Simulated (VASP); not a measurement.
# YRh (Pm-3m) in VASP: single point with PBEsol

Aim: the single point of YRh with PBEsol.

All numbers are computed with VASP 6.6.1; they aren't measurements. Logs are shortened: lines on timing, memory, paths and dates and some standing lists are left out, and cuts for length are marked.

**1. The cell of the first run**

The structure is cubic, space group Pm-3m (No. 221). The conventional cell has a = 3.383 Å, b = 3.383 Å, c = 3.383 Å, α = 90.00°, β = 90.00°, γ = 90.00°. Within 3.9 Å of Y (site symmetry m-3m) lie 8 Rh at 2.93 Å and 6 Y at 3.38 Å. Rh (site symmetry m-3m) has 8 Y at 2.93 Å and 6 Rh at 3.38 Å within 3.9 Å.

**2. Single point, PBEsol**

The input, INCAR:

```
SYSTEM = YRh
PREC = Accurate
ENCUT = 500
EDIFF = 1E-6
ISMEAR = -1
SIGMA = 0.1
LREAL = .FALSE.
LASPH = .TRUE.
NELM = 120
ALGO = Normal
ISIF = 2
LWAVE = .FALSE.
LCHARG = .FALSE.
GGA = PS
NBANDS = 20
GGA_COMPAT = .FALSE.
```

The input, KPOINTS:

```
Automatic mesh
0
G
  10 10 10
  0 0 0
```

The input, POSCAR:

```
YRh
1.0
    3.3833823987      0.0000000000      0.0000000000
    0.0000000000      3.3833823987      0.0000000000
    0.0000000000      0.0000000000      3.3833823987
Y Rh
1 1
Direct
    0.5000000000      0.5000000000      0.5000000000
    0.0000000000      0.0000000000      0.0000000000
```

Potentials or basis: VASP PAW PBE potentials, release 64 (Y_sv, Rh_pv).

Run with:

```
> cat potpaw_PBE.64/Y_sv/POTCAR potpaw_PBE.64/Rh_pv/POTCAR > POTCAR
> mpirun -np 1 vasp_std > vasp.out
```

OUTCAR:

```text
SYSTEM = YRh
   PREC = Accurate
   ENCUT = 500
   EDIFF = 1E-6
   ISMEAR = -1
   LREAL = .FALSE.
   LASPH = .TRUE.
   NELM = 120
   ISIF = 2
   GGA = PS

 ion  position               nearest neighbor table
   1  0.500  0.500  0.500-   2 2.93   2 2.93   2 2.93   2 2.93   2 2.93   2 2.93   2 2.93   2 2.93

   2  0.000  0.000  0.000-   1 2.93   1 2.93   1 2.93   1 2.93   1 2.93   1 2.93   1 2.93   1 2.93

  LATTYP: Found a simple cubic cell.
 ALAT       =     3.3833823987

  Lattice vectors:

 A1 = (   3.3833823987,   0.0000000000,   0.0000000000)
 A2 = (   0.0000000000,   3.3833823987,   0.0000000000)
 A3 = (   0.0000000000,   0.0000000000,   3.3833823987)

Analysis of symmetry for initial positions (statically):
=====================================================================
 Subroutine PRICEL returns:
 Original cell was already a primitive cell.

 Routine SETGRP: Setting up the symmetry group for a
 simple cubic supercell.

 Subroutine GETGRP returns: Found 48 space group operations
 (whereof 48 operations were pure point group operations)
 out of a pool of 48 trial point group operations.

The static configuration has the point symmetry O_h .

Analysis of symmetry for dynamics (positions and initial velocities):
=====================================================================
 Subroutine PRICEL returns:
 Original cell was already a primitive cell.

 Routine SETGRP: Setting up the symmetry group for a
 simple cubic supercell.

 Subroutine GETGRP returns: Found 48 space group operations
 (whereof 48 operations were pure point group operations)
 out of a pool of 48 trial point group operations.

The dynamic configuration has the point symmetry O_h .

 Subroutine INISYM returns: Found 48 space group operations
 (whereof 48 operations are pure point group operations),
 and found     1 'primitive' translations

----------------------------------------------------------------------------------------

                                     Primitive cell

  volume of cell :      38.7305

  direct lattice vectors                    reciprocal lattice vectors
     3.383382399  0.000000000  0.000000000     0.295562216  0.000000000  0.000000000
     0.000000000  3.383382399  0.000000000     0.000000000  0.295562216  0.000000000
     0.000000000  0.000000000  3.383382399     0.000000000  0.000000000  0.295562216

  length of vectors
     3.383382399  3.383382399  3.383382399     0.295562216  0.295562216  0.295562216

  position of ions in fractional coordinates (direct lattice)
     0.500000000  0.500000000  0.500000000
     0.000000000  0.000000000  0.000000000

  ion indices of the primitive-cell ions
   primitive index   ion index
                 1           1
                 2           2

----------------------------------------------------------------------------------------

 KPOINTS: Automatic mesh

Automatic generation of k-mesh.
 Grid dimensions read from file:
 generate k-points for:   10   10   10

 Generating k-lattice:

  Cartesian coordinates                     Fractional coordinates (reciprocal lattice)
     0.029556222  0.000000000  0.000000000     0.100000000  0.000000000  0.000000000
     0.000000000  0.029556222  0.000000000     0.000000000  0.100000000  0.000000000
     0.000000000  0.000000000  0.029556222     0.000000000  0.000000000  0.100000000

  Length of vectors
     0.029556222  0.029556222  0.029556222

  Shift w.r.t. Gamma in fractional coordinates (k-lattice)
     0.000000000  0.000000000  0.000000000

 Subroutine IBZKPT returns following result:
 ===========================================

 Found     56 irreducible k-points:

 Following reciprocal coordinates:
            Coordinates               Weight
  0.000000  0.000000  0.000000      1.000000
  0.100000  0.000000  0.000000      6.000000
  0.200000  0.000000  0.000000      6.000000
  0.300000  0.000000  0.000000      6.000000
  0.400000  0.000000  0.000000      6.000000
  0.500000  0.000000  0.000000      3.000000
[... 16 lines left out ...]
  0.200000  0.100000  0.100000     24.000000
  0.300000  0.100000  0.100000     24.000000
 [... further k-points ...]
   k-points           NKPTS =     56   k-points in BZ     NKDIM =     56   number of bands    NBANDS=     20
   number of dos      NEDOS =    301   number of ions     NIONS =      2
   total plane-waves  NPLWV =  21952
   dimension x,y,z NGX =    28 NGY =   28 NGZ =   28
   dimension x,y,z NGXF=    56 NGYF=   56 NGZF=   56
   ions per type =               1   1
   NGX,Y,Z   is equivalent  to a cutoff of  13.76, 13.76, 13.76 a.u.
   NGXF,Y,Z  is equivalent  to a cutoff of  27.52, 27.52, 27.52 a.u.
 SYSTEM =  YRh
   PREC   = accura    normal or accurate (medium, high low for compatibility)
   ISTART =      0    job   : 0-new  1-cont  2-samecut
   ICHARG =      2    charge: 1-file 2-atom 10-const
   ISPIN  =      1    spin polarized calculation?
   LNONCOLLINEAR =      F non collinear calculations
   LSORBIT =      F    spin-orbit coupling
   LASPH  =      T    aspherical Exc in radial PAW
   ENCUT  =  500.0 eV  36.75 Ry    6.06 a.u.   6.17  6.17  6.17*2*pi/ulx,y,z
   NELM   =    120;   NELMIN=  2; NELMDL= -5     # of ELM steps
   EDIFF  = 0.1E-05   stopping-criterion for ELM
   LREAL  =      F    real-space projection
   EDIFFG = 0.1E-04   stopping-criterion for IOM
   NSW    =      0    number of steps for IOM
   IBRION =     -1    ionic relax: 0-MD 1-quasi-New 2-CG
   NFREE  =      0    steps in history (QN), initial steepest desc. (CG)
   ISIF   =      2    stress and relaxation
   ISYM   =      2    0-nonsym 1-usesym 2-fastsym
   POTIM  = 0.5000    time-step for ionic-motion
   TEBEG  =    0.0;   TEEND  =   0.0 temperature during run
   PSTRESS=    0.0 pullay stress
   NELECT =      26.0000    total number of electrons
   NUPDOWN=      -1.0000    fix difference up-down
   EMIN   =  10.00;   EMAX   =-10.00  energy-range for DOS
   EFERMI =   0.00;   METHOD = LEGACY
   ISMEAR =    -1;   SIGMA  =   0.10  broadening in eV -4-tet -1-fermi 0-gaus
   EFERMI_NEDOS =   21; number of points for ismear=-14 and -15
   IALGO  =     38    algorithm
   IMIX   =      4    mixing-type and parameters
     AMIX     =   0.40;   BMIX     =  1.00
     AMIX_MAG =   1.60;   BMIX_MAG =  1.00
  volume/ion in A,a.u.               =      19.37       130.68
  Fermi-wavevector in a.u.,A,eV,Ry     =   1.433447  2.708821 27.956833  2.054769
  Thomas-Fermi vector in A             =   2.552964
   LORBIT       =      0    0 simple, 1 ext, 2 COOP (PROOUT), +10 PAW based schemes
   GGA     = PS    functional components
   LHFCALC =     F    Hartree Fock is set to
   AEXX    =    0.0000 exact exchange contribution
   IVDW    =     0    specifies the selected vdW correction
   LEPSILON=     F    determine dielectric tensor
   LRPA    =     F    only Hartree local field effects (RPA)
 non-spin polarized calculation
  energy-cutoff  :      500.00
  volume of cell :       38.73
 maximum number of plane-waves:      1021
 NGX is ok and might be reduce to    28
   NGX = 13   NGY = 13   NGZ = 13

 number of electron      26.0000004 magnetization

 Free energy of the ion-electron system (eV)
  ---------------------------------------------------
  ext. energy  EPLUGINS =         0.00000000
  ---------------------------------------------------
  free energy    TOTEN  =       -16.58065243 eV

  energy without entropy =      -16.54149728  energy(sigma->0) =      -16.56107486

 E-fermi :   6.7711     XC(G=0): -11.9516

 val. band max:        6.6953061244   @ k =   0.5000   0.3000   0.3000
 cond. band min:       6.7885835214   @ k =   0.5000   0.4000   0.2000
 fundamental gap:      0.0932773969
 Fermi energy:         6.7711257231

 k-point     1 :       0.0000    0.0000    0.0000
  band No.  band energies     occupation
      1     -39.1390      2.00000
      2     -39.1390      2.00000
      3     -39.1390      2.00000
      4     -35.2068      2.00000
      5     -15.0274      2.00000
      6     -15.0274      2.00000
[... 12 lines left out ...]
     19      14.8602      0.00000
     20      14.8602      0.00000

 k-point     2 :       0.1000    0.0000    0.0000
  band No.  band energies     occupation
      1     -39.1430      2.00000
      2     -39.1387      2.00000
      3     -39.1387      2.00000
      4     -35.2008      2.00000
      5     -15.0885      2.00000
      6     -15.0243      2.00000
[... 12 lines left out ...]
     19      14.3350      0.00000
     20      15.8322      0.00000

 k-point     3 :       0.2000    0.0000    0.0000
  band No.  band energies     occupation
      1     -39.1535      2.00000
      2     -39.1379      2.00000
      3     -39.1379      2.00000
      4     -35.1852      2.00000
      5     -15.2450      2.00000
      6     -15.0163      2.00000
[... 12 lines left out ...]
     19      13.3806      0.00000
     20      17.4850      0.00000

 k-point     4 :       0.3000    0.0000    0.0000
  band No.  band energies     occupation
      1     -39.1665      2.00000
      2     -39.1369      2.00000
      3     -39.1369      2.00000
      4     -35.1660      2.00000
      5     -15.4317      2.00000
      6     -15.0063      2.00000
[... 12 lines left out ...]
     19      13.0260      0.00000
     20      19.2626      0.00000

 k-point     5 :       0.4000    0.0000    0.0000
  band No.  band energies     occupation
      1     -39.1769      2.00000
      2     -39.1361      2.00000
      3     -39.1361      2.00000
      4     -35.1503      2.00000
      5     -15.5777      2.00000
      6     -14.9982      2.00000
[... 12 lines left out ...]
     19      13.5203      0.00000
     20      19.8485      0.00000
[... 353 lines left out ...]
      6     -15.5097      2.00000
[... 12 lines left out ...]
     19      13.6241      0.00000
     20      17.5992      0.00000

 k-point    22 :       0.1000    0.1000    0.1000
  band No.  band energies     occupation
      1     -39.1436      2.00000
      2     -39.1416      2.00000
      3     -39.1416      2.00000
      4     -35.1897      2.00000
      5     -15.0949      2.00000
      6     -15.0731      2.00000
[... 12 lines left out ...]
     19      15.7437      0.00000
     20      15.7437      0.00000

 k-point    23 :       0.2000    0.1000    0.1000
  band No.  band energies     occupation
      1     -39.1526      2.00000
      2     -39.1416      2.00000
      3     -39.1408      2.00000
      4     -35.1755      2.00000
      5     -15.2342      2.00000
      6     -15.0724      2.00000
[... 12 lines left out ...]
     19      14.7298      0.00000
     20      17.0181      0.00000

 k-point    24 :       0.3000    0.1000    0.1000
  band No.  band energies     occupation
      1     -39.1650      2.00000
      2     -39.1403      2.00000
      3     -39.1398      2.00000
      4     -35.1579      2.00000
      5     -15.4150      2.00000
      6     -15.0565      2.00000
[... 12 lines left out ...]
     19      13.9094      0.00000
     20      18.1076      0.00000

 [... further k-points ...]
[... 5 lines left out ...]
  --------------------------------------------------------------------------------------
  -------------------------------------------------------------------------------------
  Total       -0.0320635     -0.0320635     -0.0320635      0.0000000     -0.0000000      0.0000000
  in kB       -1.3263791     -1.3263791     -1.3263791      0.0000000     -0.0000000      0.0000000
  external PRESSURE =      -1.3263791 kB  Pullay stress =       0.0000000 kB

 VOLUME and BASIS-vectors are now :
 -----------------------------------------------------------------------------
  energy-cutoff  :      500.00
  volume of cell :       38.73
      direct lattice vectors                 reciprocal lattice vectors
     3.383382399  0.000000000  0.000000000     0.295562216  0.000000000  0.000000000
     0.000000000  3.383382399  0.000000000     0.000000000  0.295562216  0.000000000
     0.000000000  0.000000000  3.383382399     0.000000000  0.000000000  0.295562216

 POSITION                                       TOTAL-FORCE (eV/Angst)
 -----------------------------------------------------------------------------------
      1.69169      1.69169      1.69169         0.000000      0.000000      0.000000
      0.00000      0.00000      0.00000         0.000000      0.000000      0.000000
 -----------------------------------------------------------------------------------
    total drift:                               -0.000000      0.000000      0.000000

  FREE ENERGIE OF THE ION-ELECTRON SYSTEM (eV)
  ---------------------------------------------------
  free  energy   TOTEN  =       -16.5806524268 eV

  energy  without entropy=      -16.5414972844  energy(sigma->0) =      -16.56107486
```

It took 39 s on 1 thread of Intel Xeon 8481C, shared host; peak memory 0.2 GiB.

Results:

```
Free energy            : -16.5807 eV
Pressure               : -0.1 GPa
Band gap on the k mesh : zero (bands 13 and 14 overlap by 0.90 eV)
```

Caveat: the PAW data sets were made with another functional, which shifts forces and pressure a little.

The gap in the log of VASP goes by the Fermi energy; the results here count the filled bands.